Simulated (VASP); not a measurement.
# ZnGeO3 (R3c) in VASP: single point with PBEsol

Aim: the single point of ZnGeO3 with PBEsol.

Program: VASP 6.6.1. These are calculated values, not measurements. Logs are shortened: lines on timing, memory, paths and dates and some standing lists are left out, and cuts for length are marked.

### Step 1. The cell of the first run

Symmetry: R3c, No. 161, trigonal system. The conventional cell has a = 5.029 Å, b = 5.029 Å, c = 13.090 Å, α = 90.00°, β = 90.00°, γ = 120.00°. Zn (site symmetry 3) has 6 O at 1.97 to 2.27 Å within 2.6 Å. Ge (site symmetry 3) has 6 O at 1.88 to 1.96 Å within 2.5 Å. Within 2.5 Å of O (site symmetry 1) lie 2 Ge at 1.88 to 1.96 Å and 2 Zn at 1.97 to 2.27 Å.

### Step 2. Single point, PBEsol

The input, INCAR:

```
SYSTEM = ZnGeO3
  PREC = Accurate
  ENCUT = 600
  EDIFF = 1E-6
  ISMEAR = 0
  SIGMA = 0.02
  LREAL = .FALSE.
  LASPH = .TRUE.
  NELM = 120
  ALGO = Normal
  ISIF = 2
  LWAVE = .FALSE.
  LCHARG = .FALSE.
  GGA = PS
  NBANDS = 55
  GGA_COMPAT = .FALSE.
```

The input, KPOINTS:

```
Automatic mesh
0
G
  9 9 9
  0 0 0
```

The input, POSCAR:

```
ZnGeO3
1.0
    2.5146295012      1.4518220211      4.3633823185
   -2.5146295012      1.4518220211      4.3633823185
    0.0000000000     -2.9036440373      4.3633823201
Zn Ge O
2 2 6
Direct
    0.7222653935      0.7222653935      0.7222653935
    0.2222653935      0.2222653935      0.2222653935
    0.4990827618      0.4990827618      0.4990827618
    0.9990827618      0.9990827618      0.9990827618
    0.8743044029      0.2736573842      0.6332890577
    0.6332890577      0.8743044029      0.2736573842
    0.2736573842      0.6332890577      0.8743044029
    0.3743044029      0.1332890577      0.7736573842
    0.7736573842      0.3743044029      0.1332890577
    0.1332890577      0.7736573842      0.3743044029
```

Potentials or basis: VASP PAW PBE potentials, release 64 (Zn, Ge_d, O).

The run is started by

```console
> cat potpaw_PBE.64/Zn/POTCAR potpaw_PBE.64/Ge_d/POTCAR potpaw_PBE.64/O/POTCAR > POTCAR
> mpirun -np 1 vasp_std > vasp.out
```

OUTCAR:

```text
SYSTEM = ZnGeO3
   PREC = Accurate
   ENCUT = 600
   EDIFF = 1E-6
   ISMEAR = 0
   LREAL = .FALSE.
   LASPH = .TRUE.
   NELM = 120
   ISIF = 2
   GGA = PS

 ion  position               nearest neighbor table
   1  0.722  0.722  0.722-   8 1.97   9 1.97  10 1.97   5 2.27   6 2.27   7 2.27   3 2.92
   2  0.222  0.222  0.222-   6 1.97   5 1.97   7 1.97   9 2.27   8 2.27  10 2.27   4 2.92
   3  0.499  0.499  0.499-  10 1.88   9 1.88   8 1.88   5 1.96   7 1.96   6 1.96   1 2.92
   4  0.999  0.999  0.999-   7 1.88   5 1.88   6 1.88   9 1.96  10 1.96   8 1.96   2 2.92
   5  0.874  0.274  0.633-   4 1.88   3 1.96   2 1.97   1 2.27
   6  0.633  0.874  0.274-   4 1.88   3 1.96   2 1.97   1 2.27
   7  0.274  0.633  0.874-   4 1.88   3 1.96   2 1.97   1 2.27
   8  0.374  0.133  0.774-   3 1.88   4 1.96   1 1.97   2 2.27
   9  0.774  0.374  0.133-   3 1.88   4 1.96   1 1.97   2 2.27
  10  0.133  0.774  0.374-   3 1.88   4 1.96   1 1.97   2 2.27

  LATTYP: Found a trigonal (rhomboedric) cell.
 ALAT       =     5.2412073005
 COS(alpha) =     0.5396211818

  Lattice vectors:

 A1 = (   2.5146295012,   1.4518220211,   4.3633823185)
 A2 = (  -2.5146295012,   1.4518220211,   4.3633823185)
 A3 = (   0.0000000000,  -2.9036440373,   4.3633823201)

Analysis of symmetry for initial positions (statically):
=====================================================================
 Subroutine PRICEL returns:
 Original cell was already a primitive cell.

 Routine SETGRP: Setting up the symmetry group for a
 trigonal (rhombohedral) supercell.

 Subroutine GETGRP returns: Found  6 space group operations
 (whereof  3 operations were pure point group operations)
 out of a pool of 12 trial point group operations.

The static configuration has the point symmetry C_3 .
 The point group associated with its full space group is C_3v.

Analysis of symmetry for dynamics (positions and initial velocities):
=====================================================================
 Subroutine PRICEL returns:
 Original cell was already a primitive cell.

 Routine SETGRP: Setting up the symmetry group for a
 trigonal (rhombohedral) supercell.

 Subroutine GETGRP returns: Found  6 space group operations
 (whereof  3 operations were pure point group operations)
 out of a pool of 12 trial point group operations.

The dynamic configuration has the point symmetry C_3 .
 The point group associated with its full space group is C_3v.

 Subroutine INISYM returns: Found  6 space group operations
 (whereof  3 operations are pure point group operations),
 and found     1 'primitive' translations

----------------------------------------------------------------------------------------

                                     Primitive cell

  volume of cell :      95.5789

  direct lattice vectors                    reciprocal lattice vectors
     2.514629501  1.451822021  4.363382319     0.198836449  0.114798277  0.076393336
    -2.514629501  1.451822021  4.363382319    -0.198836449  0.114798277  0.076393336
     0.000000000 -2.903644037  4.363382320     0.000000000 -0.229596554  0.076393336

  length of vectors
     5.241207300  5.241207300  5.241207300     0.241972146  0.241972146  0.241972146

  position of ions in fractional coordinates (direct lattice)
     0.722265394  0.722265394  0.722265394
     0.222265394  0.222265394  0.222265394
     0.499082762  0.499082762  0.499082762
     0.999082762  0.999082762  0.999082762
     0.874304403  0.273657384  0.633289058
     0.633289058  0.874304403  0.273657384
     0.273657384  0.633289058  0.874304403
     0.374304403  0.133289058  0.773657384
     0.773657384  0.374304403  0.133289058
     0.133289058  0.773657384  0.374304403

  ion indices of the primitive-cell ions
   primitive index   ion index
                 1           1
                 2           2
                 3           3
                 4           4
                 5           5
                 6           6
                 7           7
                 8           8
                 9           9
                10          10

----------------------------------------------------------------------------------------

 KPOINTS: Automatic mesh

Automatic generation of k-mesh.
 Grid dimensions read from file:
 generate k-points for:    9    9    9

 Generating k-lattice:

  Cartesian coordinates                     Fractional coordinates (reciprocal lattice)
     0.022092939  0.012755364  0.008488148     0.111111111  0.000000000 -0.000000000
    -0.022092939  0.012755364  0.008488148     0.000000000  0.111111111 -0.000000000
     0.000000000 -0.025510728  0.008488148     0.000000000  0.000000000  0.111111111

  Length of vectors
     0.026885794  0.026885794  0.026885794

  Shift w.r.t. Gamma in fractional coordinates (k-lattice)
     0.000000000  0.000000000  0.000000000

 Subroutine IBZKPT returns following result:
 ===========================================

 Found     85 irreducible k-points:

 Following reciprocal coordinates:
            Coordinates               Weight
  0.000000  0.000000  0.000000      1.000000
  0.111111  0.000000  0.000000      6.000000
  0.222222  0.000000  0.000000      6.000000
  0.333333 -0.000000 -0.000000      6.000000
  0.444444  0.000000  0.000000      6.000000
  0.111111  0.111111  0.000000      6.000000
[... 16 lines left out ...]
 -0.333333  0.333333  0.000000      6.000000
  0.444444  0.444444  0.000000      6.000000
 [... further k-points ...]
   k-points           NKPTS =     85   k-points in BZ     NKDIM =     85   number of bands    NBANDS=     55
   number of dos      NEDOS =    301   number of ions     NIONS =     10
   total plane-waves  NPLWV =  74088
   dimension x,y,z NGX =    42 NGY =   42 NGZ =   42
   dimension x,y,z NGXF=    84 NGYF=   84 NGZF=   84
   ions per type =               2   2   6
   NGX,Y,Z   is equivalent  to a cutoff of  13.32, 13.32, 13.32 a.u.
   NGXF,Y,Z  is equivalent  to a cutoff of  26.64, 26.64, 26.64 a.u.
 SYSTEM =  ZnGeO3
   PREC   = accura    normal or accurate (medium, high low for compatibility)
   ISTART =      0    job   : 0-new  1-cont  2-samecut
   ICHARG =      2    charge: 1-file 2-atom 10-const
   ISPIN  =      1    spin polarized calculation?
   LNONCOLLINEAR =      F non collinear calculations
   LSORBIT =      F    spin-orbit coupling
   LASPH  =      T    aspherical Exc in radial PAW
   ENCUT  =  600.0 eV  44.10 Ry    6.64 a.u.  10.47 10.47 10.47*2*pi/ulx,y,z
   NELM   =    120;   NELMIN=  2; NELMDL= -5     # of ELM steps
   EDIFF  = 0.1E-05   stopping-criterion for ELM
   LREAL  =      F    real-space projection
   EDIFFG = 0.1E-04   stopping-criterion for IOM
   NSW    =      0    number of steps for IOM
   IBRION =     -1    ionic relax: 0-MD 1-quasi-New 2-CG
   NFREE  =      0    steps in history (QN), initial steepest desc. (CG)
   ISIF   =      2    stress and relaxation
   ISYM   =      2    0-nonsym 1-usesym 2-fastsym
   POTIM  = 0.5000    time-step for ionic-motion
   TEBEG  =    0.0;   TEEND  =   0.0 temperature during run
   PSTRESS=    0.0 pullay stress
   NELECT =      88.0000    total number of electrons
   NUPDOWN=      -1.0000    fix difference up-down
   EMIN   =  10.00;   EMAX   =-10.00  energy-range for DOS
   EFERMI =   0.00;   METHOD = LEGACY
   ISMEAR =     0;   SIGMA  =   0.02  broadening in eV -4-tet -1-fermi 0-gaus
   EFERMI_NEDOS =   21; number of points for ismear=-14 and -15
   IALGO  =     38    algorithm
   IMIX   =      4    mixing-type and parameters
     AMIX     =   0.40;   BMIX     =  1.00
     AMIX_MAG =   1.60;   BMIX_MAG =  1.00
  volume/ion in A,a.u.               =       9.56        64.50
  Fermi-wavevector in a.u.,A,eV,Ry     =   1.592631  3.009636 34.510805  2.536473
  Thomas-Fermi vector in A             =   2.690986
   LORBIT       =      0    0 simple, 1 ext, 2 COOP (PROOUT), +10 PAW based schemes
   GGA     = PS    functional components
   LHFCALC =     F    Hartree Fock is set to
   AEXX    =    0.0000 exact exchange contribution
   IVDW    =     0    specifies the selected vdW correction
   LEPSILON=     F    determine dielectric tensor
   LRPA    =     F    only Hartree local field effects (RPA)
 non-spin polarized calculation
 Gauss-broadening in eV      SIGMA  =   0.02
  energy-cutoff  :      600.00
  volume of cell :       95.58
 maximum number of plane-waves:      3205
 NGX is ok and might be reduce to    42
   NGX = 21   NGY = 21   NGZ = 21

 number of electron      88.0000011 magnetization

 Free energy of the ion-electron system (eV)
  ---------------------------------------------------
  ext. energy  EPLUGINS =         0.00000000
  ---------------------------------------------------
  free energy    TOTEN  =       -60.08723686 eV

  energy without entropy =      -60.08723686  energy(sigma->0) =      -60.08723686

 E-fermi :   4.2165     XC(G=0): -12.4701

 val. band max:        4.0929811848   @ k =   0.0000   0.0000   0.0000
 cond. band min:       5.7442129627   @ k =   0.0000   0.0000   0.0000
 fundamental gap:      1.6512317778
 Fermi energy:         4.2165462282

 k-point     1 :       0.0000    0.0000    0.0000
  band No.  band energies     occupation
      1     -19.9734      2.00000
      2     -19.9734      2.00000
      3     -19.7921      2.00000
      4     -19.7921      2.00000
      5     -19.6933      2.00000
      6     -19.6907      2.00000
[... 47 lines left out ...]
     54      15.8135      0.00000
     55      15.9940      0.00000

 k-point     2 :       0.1111    0.0000    0.0000
  band No.  band energies     occupation
      1     -19.9684      2.00000
      2     -19.9683      2.00000
      3     -19.7980      2.00000
      4     -19.7979      2.00000
      5     -19.6924      2.00000
      6     -19.6900      2.00000
[... 47 lines left out ...]
     54      15.9255      0.00000
     55      15.9755      0.00000

 k-point     3 :       0.2222    0.0000    0.0000
  band No.  band energies     occupation
      1     -19.9537      2.00000
      2     -19.9536      2.00000
      3     -19.8148      2.00000
      4     -19.8144      2.00000
      5     -19.6901      2.00000
      6     -19.6880      2.00000
[... 1152 lines left out ...]
 k-point    23 :      -0.3333    0.3333    0.0000
  band No.  band energies     occupation
      1     -19.9316      2.00000
      2     -19.9285      2.00000
      3     -19.8447      2.00000
      4     -19.8413      2.00000
      5     -19.6860      2.00000
      6     -19.6836      2.00000
[... 47 lines left out ...]
     54      15.3773      0.00000
     55      15.6249      0.00000

 k-point    24 :       0.4444    0.4444    0.0000
  band No.  band energies     occupation
      1     -19.9705      2.00000
      2     -19.9142      2.00000
      3     -19.8674      2.00000
      4     -19.7930      2.00000
      5     -19.6927      2.00000
      6     -19.6808      2.00000
[... 47 lines left out ...]
     54      15.1943      0.00000
     55      15.5494      0.00000

 [... further k-points ...]

------------------------ aborting loop because EDIFF is reached ----------------------------------------

  FORCE on cell =-STRESS in cart. coord.  units (eV):
  Direction    XX          YY          ZZ          XY          YZ          ZX
  --------------------------------------------------------------------------------------
  -------------------------------------------------------------------------------------
  Total        0.2733223      0.2733223      0.1156869      0.0000000     -0.0000000      0.0000000
  in kB        4.5816701      4.5816701      1.9392461      0.0000000     -0.0000000      0.0000000
  external PRESSURE =       3.7008621 kB  Pullay stress =       0.0000000 kB

 VOLUME and BASIS-vectors are now :
 -----------------------------------------------------------------------------
  energy-cutoff  :      600.00
  volume of cell :       95.58
      direct lattice vectors                 reciprocal lattice vectors
     2.514629501  1.451822021  4.363382319     0.198836449  0.114798277  0.076393336
    -2.514629501  1.451822021  4.363382319    -0.198836449  0.114798277  0.076393336
     0.000000000 -2.903644037  4.363382320     0.000000000 -0.229596554  0.076393336

 POSITION                                       TOTAL-FORCE (eV/Angst)
 -----------------------------------------------------------------------------------
      0.00000      0.00000      9.45456         0.000000      0.000000      0.007974
      0.00000      0.00000      2.90949         0.000000      0.000000      0.007974
      0.00000      0.00000      6.53307         0.000000     -0.000000     -0.009496
      0.00000      0.00000     13.07814         0.000000     -0.000000     -0.009496
      1.51040     -0.17221      7.77228        -0.008589     -0.036482      0.000508
     -0.60606      1.39415      7.77228         0.035889      0.010803      0.000508
     -0.90434     -1.22194      7.77228        -0.027300      0.025679      0.000508
      0.60606     -1.50949      5.59059        -0.035889      0.010803      0.000508
      1.00422      1.27961      5.59059         0.008589     -0.036482      0.000508
     -1.61029      0.22988      5.59059         0.027300      0.025679      0.000508
 -----------------------------------------------------------------------------------
    total drift:                               -0.000000     -0.000001      0.000136

  FREE ENERGIE OF THE ION-ELECTRON SYSTEM (eV)
  ---------------------------------------------------
  free  energy   TOTEN  =       -60.0872368600 eV

  energy  without entropy=      -60.0872368600  energy(sigma->0) =      -60.08723686
```

Wall time 13 min (1 thread of Intel Xeon 8259CL, shared host); peak memory 0.56 GiB.

Results:

```
Free energy            : -60.0872 eV
Pressure               : 0.4 GPa
Largest force          : 0.037 eV/Å
Band gap on the k mesh : 1.65 eV
```

Forces on the atoms (eV/Å):
```
Zn   0.000  0.000  0.008
Zn   0.000  0.000  0.008
Ge   0.000  0.000 -0.009
Ge   0.000  0.000 -0.009
O   -0.009 -0.036  0.001
O    0.036  0.011  0.001
O   -0.027  0.026  0.001
O   -0.036  0.011  0.001
O    0.009 -0.036  0.001
O    0.027  0.026  0.001
```

Stress tensor (GPa, compression positive):
```
0.46 0.00 0.00
0.00 0.46 0.00
0.00 0.00 0.19
```

Levels at points of the mesh, in eV from the valence-band top:
| k point | band 42 | band 43 | band 44 | band 45 | band 46 | band 47 |
| --- | --- | --- | --- | --- | --- | --- |
| (0.00, 0.00, 0.00) | -0.64 | 0.00 | 0.00 | 1.65 | 5.46 | 5.85 |

Caveat: the PAW data sets were made with another functional, which shifts forces and pressure a little. A k mesh can miss the band edges.
